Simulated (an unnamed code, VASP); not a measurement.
# BaTiO3: VASP beside the unnamed code, part 2 of 2

One calculation is typed for both programs; each brings its own data sets and cutoff. How far apart do they land?

VASP 6.6.1 and the unnamed code.

So far: The structure; VASP: single point, PBEsol, DFT+U.

## Step 3: unnamed code: single point, PBEsol, DFT+U

Level of this step: the unnamed code beside VASP: Kohn-Sham DFT, plane waves, PBEsol, DFT+U (unnamed code).

The unnamed code runs on its default PAW (the set named soft_2) files.

The same cell, functional, mesh and smearing now go to the unnamed code, which takes its cutoff from its data sets.

Input file input.yaml:

```yaml
crystal:
  lattice:
    - [3.99048, 0.0, 0.0]
    - [0.0, 3.99048, 0.0]
    - [0.0, 0.0, 4.02303]
  atoms:
    - { symbol: Ba, position: [0.0, 0.0, 0.0] }
    - { symbol: Ti, position: [0.5, 0.5, 0.522], spin: 1.0 }
    - { symbol: O, position: [0.0, 0.5, 0.488] }
    - { symbol: O, position: [0.5, 0.0, 0.488] }
    - { symbol: O, position: [0.5, 0.5, 0.979] }
hamiltonian:
  xc: pbesol
  pseudopotentials: { kind: paw }
  hubbard: { sites: [{ species: Ti, l: d, u_eff: 4.0 }] }
magnetization:
  spin_polarized: true
kpoints:
  mp_grid: { grid: [6, 6, 6] }
scf:
  occupations: { method: gaussian, width: 0.05 }
  n_extra_bands: 7
output:
  forces: true
  stress: true
  eigenvalues: true
  write_density: true
  write_potential: true
  elf: true
  volumetric_format: npy
```

Run with:

```bash
$ dft run input.yaml --threads 2 --pin off --max-ram 4608MiB --backend cpu --events-out ev --progress --plain --runs-dir out
```

Numbers of over 12 decimals in the logs are rounded to 6 here.

Output:

```text
Ba: projections on atomic orbitals take those of the free atom [Kr 4d10] 5s2 5p6 6s2, of charge +0.00 (hamiltonian.pseudopotentials.projection_atoms); the dataset's partial waves leave at most 9.7e-6 of an orbital's norm unspanned inside its sphere
Ti: projections on atomic orbitals take those of the free atom [Ne] 3s2 3p6 3d2 4s2, of charge +0.00 (hamiltonian.pseudopotentials.projection_atoms); the dataset's partial waves leave at most 4.1e-7 of an orbital's norm unspanned inside its sphere
O: projections on atomic orbitals take those of the free atom [He] 2s2 2p4, of charge +0.00 (hamiltonian.pseudopotentials.projection_atoms); the dataset's partial waves leave at most 1.9e-8 of an orbital's norm unspanned inside its sphere
scf.n_extra_bands = 7 over 20 filled bands (N_el = 40.0): the run solves 27 bands
Engine: dft, aarch64-unknown-linux-gnu
Pseudopotentials: kind: paw
Pseudopotential: Ba, paw, valence charge 10, recommended cutoff 420 eV (normal), Ba.paw
Pseudopotential: Ti, paw, valence charge 12, recommended cutoff 420 eV (normal), Ti.paw
Pseudopotential: O, paw, valence charge 6, recommended cutoff 420 eV (normal), O.paw
Functional definition: PBEsol
  exchange = pbesol_x
  correlation = pbesol_c
Crystal: 5 atoms, lattice volume = 64.062 Å³
Basis set: ecut = 420 eV, 1245 PW (Γ), exchange–correlation on 54×54×54 points (8 copies of the dense FFT grid, shifted against one another)
Bands: 27, of which v1, the nominal top of the filled ones, is band 20 counted from 1 (19 counted from 0)
Symmetry: 8 space group operations
Space group: P4mm (ITA 99), of the structure as read, at distance tolerance 4.0e-5 Å
Magnetic group: BNS 99.163 (UNI 823), of the structure as read, at distance tolerance 4.0e-5 Å
k-points: 40 of 216 (time reversal used)
Non-local potential: Ba, projectors of the file, l = 0: 3, l = 1: 2, l = 2: 2, l = 3: 2
Non-local potential: Ti, projectors of the file, l = 0: 3, l = 1: 2, l = 2: 3, l = 3: 1
Non-local potential: O, projectors of the file, l = 0: 2, l = 1: 2, l = 2: 1
PAW form: soft (Blöchl's): semilocal exchange-correlation on the pseudo side does not see the compensation charge
PAW frozen core: Ba, regenerated for the run's functional, and the local potential with it (the file was generated under x = pbe(κ = 0.804, μ = 0.219515), c = pbe(β = 0.066725))
PAW frozen core: Ti, regenerated for the run's functional, and the local potential with it (the file was generated under x = pbe(κ = 0.804, μ = 0.219515), c = pbe(β = 0.066725))
PAW frozen core: O, regenerated for the run's functional, and the local potential with it (the file was generated under x = pbe(κ = 0.804, μ = 0.219515), c = pbe(β = 0.066725))
PAW one-centre angular grid: Ba, 194 points (default); XC on 64 Gauss nodes
PAW one-centre angular grid: Ti, 590 points (default); XC on 64 Gauss nodes
PAW one-centre angular grid: O, 110 points (default); XC on 64 Gauss nodes
Initial density: superposition of atomic densities (chi_scale 0.1, normalization cell, long waves kept (reshape's long-wave potential 0.00 eV rms))
Starting moments: Σ|m| = 1 μB on 1 of 5 sites
Initial wavefunctions: pseudopotential atomic-orbital guess
Functional: x = pbesol(κ = 0.804, μ = 0.123457), c = pbesol(β = 0.046)
SCF iter   1: F=—  HF=-10024.416626 eV  |F-HF|=—  |Δ(HF+E_count)|=         —  Δρ=5.47e-2 (↑5.47e-2 ↓2.55e-2)  dr2=3.11e0  dr2_m=5.31e-1  M=0.000 μB ∫|m|=0.365 μB  β_m=0.30  ethr=3.10e-3  ⟨swp⟩=8.1  Hψ=12055  notcnv=0
preconditioner: auto → Resta (q_TF=auto, 2.522 Å⁻¹)  ε∞=5.0  [insulator: Δε(μ)=2.555 eV  Ē_g=12.643 eV  σ=0.050 eV  W_gap=1.00  n_scr=18 (ndim 8)  ℏωp=25.4 eV  f_vac=0.000  D(μ)=0.00/eV (n_scr^D=0)  ε∞_Penn≈5.0]
spin=Collinear: Resta preconditioning applied to the charge; magnetization (m = ρ↑ − ρ↓) channel mixes plain (no charge-response kernel on spin).
SCF iter   2: F=—  HF=-10024.063537 eV  |F-HF|=—  |Δ(HF+E_count)|=   3.53e-1  Δρ=3.54e-2 (↑3.54e-2 ↓2.10e-2)  dr2=1.29e0  dr2_m=2.67e-1  M=0.000 μB ∫|m|=0.345 μB  β_m=0.30  ethr=3.10e-3  ⟨swp⟩=3.0  Hψ=3853  notcnv=0  defer=181
SCF iter   3: F=—  HF=-10023.864676 eV  |F-HF|=—  |Δ(HF+E_count)|=   1.99e-1  Δρ=2.04e-2 (↑1.23e-2 ↓2.04e-2)  dr2=1.53e-1  dr2_m=1.24e-1  M=0.000 μB ∫|m|=0.356 μB  β_m=0.30  ethr=3.10e-3  ⟨swp⟩=3.4  Hψ=4888  notcnv=0  defer=217
SCF iter   4: F=—  HF=-10023.909907 eV  |F-HF|=—  |Δ(HF+E_count)|=   4.52e-2  Δρ=1.66e-2 (↑1.66e-2 ↓9.79e-3)  dr2=1.47e-1  dr2_m=8.12e-2  M=0.000 μB ∫|m|=0.264 μB  β_m=0.30  ethr=3.83e-4  ⟨swp⟩=3.1  Hψ=4586  notcnv=0  defer=223
SCF iter   5: F=—  HF=-10023.916015 eV  |F-HF|=—  |Δ(HF+E_count)|=   6.11e-3  Δρ=1.16e-2 (↑6.02e-3 ↓1.16e-2)  dr2=2.91e-2  dr2_m=4.22e-2  M=0.000 μB ∫|m|=0.245 μB  β_m=0.30  ethr=3.67e-4  ⟨swp⟩=3.2  Hψ=4124  notcnv=0  defer=222
SCF iter   6: F=—  HF=-10023.929097 eV  |F-HF|=—  |Δ(HF+E_count)|=   1.31e-2  Δρ=7.31e-3 (↑7.31e-3 ↓6.29e-3)  dr2=1.12e-3  dr2_m=2.68e-2  M=0.000 μB ∫|m|=0.199 μB  β_m=0.30  ethr=7.28e-5  ⟨swp⟩=2.4  Hψ=4064  notcnv=0  defer=222
SCF iter   7: F=—  HF=-10023.939587 eV  |F-HF|=—  |Δ(HF+E_count)|=   1.05e-2  Δρ=6.04e-3 (↑4.48e-3 ↓6.04e-3)  dr2=2.56e-3  dr2_m=1.61e-2  M=0.000 μB ∫|m|=0.169 μB  β_m=0.30  ethr=2.81e-6  ⟨swp⟩=2.6  Hψ=4084  notcnv=0  defer=222
Mixer restart at iter 7: flushing history
spin-set hold released at iteration 7 (site moments contracting): the magnetisation degrees of freedom join the quasi-Newton model from the next iteration; the mixer history was flushed
SCF iter   8: F=—  HF=-10023.945490 eV  |F-HF|=—  |Δ(HF+E_count)|=   5.90e-3  Δρ=4.40e-3 (↑3.98e-3 ↓4.40e-3)  dr2=2.97e-4  dr2_m=1.03e-2  M=0.000 μB ∫|m|=0.141 μB  β_m=0.65  ethr=2.81e-6  ⟨swp⟩=2.0  Hψ=3109  notcnv=0  defer=223
SCF iter   9: F=—  HF=-10023.956809 eV  |F-HF|=—  |Δ(HF+E_count)|=   1.13e-2  Δρ=2.65e-3 (↑4.55e-4 ↓2.65e-3)  dr2=5.67e-3  dr2_m=7.75e-4  M=0.000 μB ∫|m|=0.050 μB  β_m=0.57  ethr=7.44e-7  ⟨swp⟩=2.5  Hψ=3854  notcnv=0  defer=223
SCF iter  10: F=—  HF=-10023.956416 eV  |F-HF|=—  |Δ(HF+E_count)|=   3.93e-4  Δρ=7.82e-4 (↑7.82e-4 ↓5.50e-4)  dr2=6.70e-5  dr2_m=2.54e-4  M=0.000 μB ∫|m|=0.023 μB  β_m=0.79  ethr=7.44e-7  ⟨swp⟩=2.5  Hψ=4160  notcnv=0  defer=222
SCF iter  11: F=—  HF=-10023.956610 eV  |F-HF|=—  |Δ(HF+E_count)|=   1.95e-4  Δρ=1.87e-4 (↑1.25e-4 ↓1.87e-4)  dr2=7.85e-6  dr2_m=1.24e-5  M=0.000 μB ∫|m|=0.006 μB  β_m=0.81  ethr=1.68e-7  ⟨swp⟩=2.2  Hψ=3542  notcnv=0  defer=222
SCF iter  12: F=—  HF=-10023.956619 eV  |F-HF|=—  |Δ(HF+E_count)|=   8.92e-6  Δρ=4.13e-5 (↑4.13e-5 ↓3.64e-5)  dr2=2.31e-6  dr2_m=2.26e-7  M=0.000 μB ∫|m|=0.001 μB  β_m=0.72  ethr=1.96e-8  ⟨swp⟩=2.2  Hψ=3569  notcnv=0  defer=222
SCF iter  13: F=—  HF=-10023.956619 eV  |F-HF|=—  |Δ(HF+E_count)|=   2.44e-7  Δρ=1.62e-5 (↑1.33e-5 ↓1.62e-5)  dr2=3.83e-7  dr2_m=2.32e-8  M=0.000 μB ∫|m|=0.000 μB  β_m=0.65  ethr=5.78e-9  ⟨swp⟩=2.0  Hψ=3202  notcnv=0  defer=222
iter 14 did not close the SCF: its close was put off for a magnetic moment that had not settled (scf_convergence_deferred on its scf_iter line)
SCF iter  14: F=-10023.956619 eV  HF=-10023.956619 eV  |F-HF|=1.91e-9  |Δ(HF+E_count)|=   4.05e-8  Δρ=5.88e-6 (↑4.28e-6 ↓5.88e-6)  dr2=2.68e-8  dr2_m=8.88e-9  M=0.000 μB ∫|m|=0.000 μB  β_m=0.82  ethr=2.50e-10  ⟨swp⟩=13.8  Hψ=17559  notcnv=0
iter 15 did not close the SCF: its close was put off for a magnetic moment that had not settled (scf_convergence_deferred on its scf_iter line)
SCF iter  15: F=-10023.956619 eV  HF=-10023.956619 eV  |F-HF|=1.96e-10  |Δ(HF+E_count)|=   1.49e-8  Δρ=5.45e-7 (↑5.33e-7 ↓5.45e-7)  dr2=1.16e-10  dr2_m=1.41e-10  M=0.000 μB ∫|m|=0.000 μB  β_m=0.91  ethr=6.70e-11  ⟨swp⟩=5.0  Hψ=11618  notcnv=0
SCF iter  16: F=-10023.956619 eV  HF=-10023.956619 eV  |F-HF|=6.00e-11  |Δ(HF+E_count)|=  2.91e-10  Δρ=1.87e-7 (↑1.87e-7 ↓1.69e-7)  dr2=7.17e-11  dr2_m=3.87e-12  M=0.000 μB ∫|m|=0.000 μB  ethr=1.00e-12  ⟨swp⟩=4.2  Hψ=9855  notcnv=0
SCF 1 converged in 16 iterations: F = -10023.956619 eV  dr2 = 7.17e-11
  greatest PAW one-centre occupation: 0.999 electrons in one spin orbital (limit 2), on the Ti atom at site 1 (counted from 0), in its partial waves of l = 0
WARN: the starting moments were not kept: the SCF closed with an absolute magnetisation of 1.7e-6 μB, where they sum to 1 μB in size (1 site). That is at most 0.1 of that sum. Measured as dr2_m measures the in/out step, that magnetisation stands 9.1e-13 eV from none, at or under the dr2_threshold of 1.0e-7 eV: it is no larger than a step whose dr2_m would equal this threshold. The system may hold no moment; this SCF  [...]
SCF converged after 16 iterations
Magnetization: 0.0000 μB (20.0000 up, 20.0000 down)
Absolute magnetization: 0.0000 μB (∫|ρ↑−ρ↓|, with the PAW one-centre terms)
Spin contamination: 0.0000 ħ² per cell (⟨S²⟩ above its minimum at these occupations)
Per-site moments (μB) at R_I (Å): [(-1.4596323062166223e-10, 1.154653), (7.633834991491734e-8, 0.758391), (9.681739169349326e-8, 0.824968), (9.68173916217672e-8, 0.824968), (-4.5506497011872e-7, 0.758391)]
Free energy (F): -10023.956619 eV
Harris-Foulkes:  -10023.956619 eV  (|F-HF|=6.00e-11)
Internal energy: -10023.956619 eV  (E = F + TS)
E sigma→0 (E₀):  -10023.956619 eV
Fermi energy:    11.576595 eV
--- Per-component energies (eV) ---
  E_band       = -145.277044
  E_kinetic    = 967.726164
  E_local      = -2095.583425  (includes V_loc(G=0)·N_el)
  E_nonlocal   = 205.651000
  E_hartree    = 813.250951
  E_xc         = -486.502622
  E_vxc        = -543.410381  (∫ρ·V_xc dr)
  E_hubbard    = 3.400230  (on-site DFT+U / exact-exchange correction)
  E_vhub       = 2.357204  (the Hubbard potential's part of the band-sum identity)
  E_paw        = -6616.126483  (= ΣΔE_a)
  E_vpaw       = -308.527141  (= ΣTr[D̂ρ^β])
  E_aug_tail   = 0.007465  (compensation charges beyond the density's cutoff)
  E_ewald      = -2816.176581
  E_core_change = 0.396681  (= ΣΔE_core)
  E_smearing   = -0.000000  (= −TS)
  E_closure    = 0.000000  (closes the sum)
  Σ components = -10023.956619   (vs F -10023.956619, Δ=0.00e0)
--- Forces (eV/Å), atoms counted from 1 ---
  atom   1  Ba     0.00000000    -0.00000000     0.17517526
  atom   2  Ti    -0.00000000    -0.00000000    -0.46597486
  atom   3  O      0.00000000     0.00000000     0.04591144
  atom   4  O      0.00000000     0.00000000     0.04591144
  atom   5  O      0.00000000    -0.00000000     0.19897182
  max |Σ_I F_I| component: 4.91e-6 eV/Å
--- Stress (GPa, compression-positive) ---
       -1.729362       0.000000       0.000000
        0.000000      -1.729362       0.000000
        0.000000       0.000000       0.632889
  P = ⅓ Tr σ = -0.9419 GPa (-9.419 kbar)
--- Band table (eV; the first three rows and the last of 80) ---
  k-point 0 ↑: bands = [... 16 lower, 9.1936, 9.9660, 10.0657, 10.0657, 12.7228, 12.9859, 12.9859, 14.3433, ... 3 higher]
  k-point 1 ↑: bands = [... 16 lower, 8.9704, 9.4710, 9.9622, 9.9622, 12.7523, 13.3446, 13.3446, 14.3502, ... 3 higher]
  k-point 2 ↑: bands = [... 16 lower, 8.5845, 8.7348, 9.7638, 9.7638, 12.8131, 14.0015, 14.0015, 14.3604, ... 3 higher]
  k-point 39 ↓: bands = [... 16 lower, 8.1600, 10.2515, 10.2515, 10.4304, 14.7999, 14.7999, 14.8253, 16.7512, ... 3 higher]
Occupation matrices written to <dir>
```

It took 37 s on 2 threads of Arm Neoverse N1, shared host; peak memory 0.48 GiB; 71 s of CPU time.

The run ends at a pressure of -0.94 GPa, with forces up to 0.47 eV/Å.

## Step 4: Comparison

Known differences besides the PAW data sets themselves: U acts on the PAW sphere in VASP and on atomic orbitals in the unnamed code, so only states and trends compare; the cutoff is 420 eV in the unnamed code and 520 eV in VASP; the unnamed code makes its cores anew for this functional, VASP keeps those of its PBE data sets. Total energies have different zeros and are not compared.

Compared:

```csv
quantity,unnamed code,VASP,difference
pressure (GPa),-0.94,2.78,-3.72
gap on the k mesh (eV),2.292,2.234,+0.058
```

Forces (eV/Å; atoms numbered as in POSCAR):

```csv
atom,"unnamed code x, y, z","VASP x, y, z"
Ba1,"0.000, 0.000, 0.175","0.000, 0.000, 0.157"
Ti2,"0.000, 0.000, -0.466","0.000, 0.000, -1.024"
O3,"0.000, 0.000, 0.046","0.000, 0.000, 0.049"
O4,"0.000, 0.000, 0.046","0.000, 0.000, 0.049"
O5,"0.000, 0.000, 0.199","0.000, 0.000, 0.768"
```

The forces differ by 206 meV/Å r.m.s., which is 61.7 % of the r.m.s. force of 0.33 eV/Å (both taken over all components). The unnamed code's pressure holds a Pulay correction of 0.59 GPa; VASP's holds none.

## Step 5: Outcome

| Item | Value |
| --- | --- |
| r.m.s. force difference (single point, PBEsol, DFT+U) | 62 % of the r.m.s. force |

In words: The r.m.s. force difference is 62 % of the r.m.s. force (single point, PBEsol, DFT+U), beyond the 3 % picked in this series as the mark of a large difference. 1 further run on this material is not shown. How closely two codes agree says nothing of how well the functional describes the real material.

[Lines on the potential files, build, host, timing and source positions are cut from VASP's logs without a mark.]

[Logs are printed without paths, hosts, clocks, repeated set-up lines and the standing remarks that a program may print on its own settings, such as how far it seeks lower states.]

[Hosts, paths, dates, database ids (printed as entryN), source tags and the programs' standing remarks are cut or masked in the printed files.]
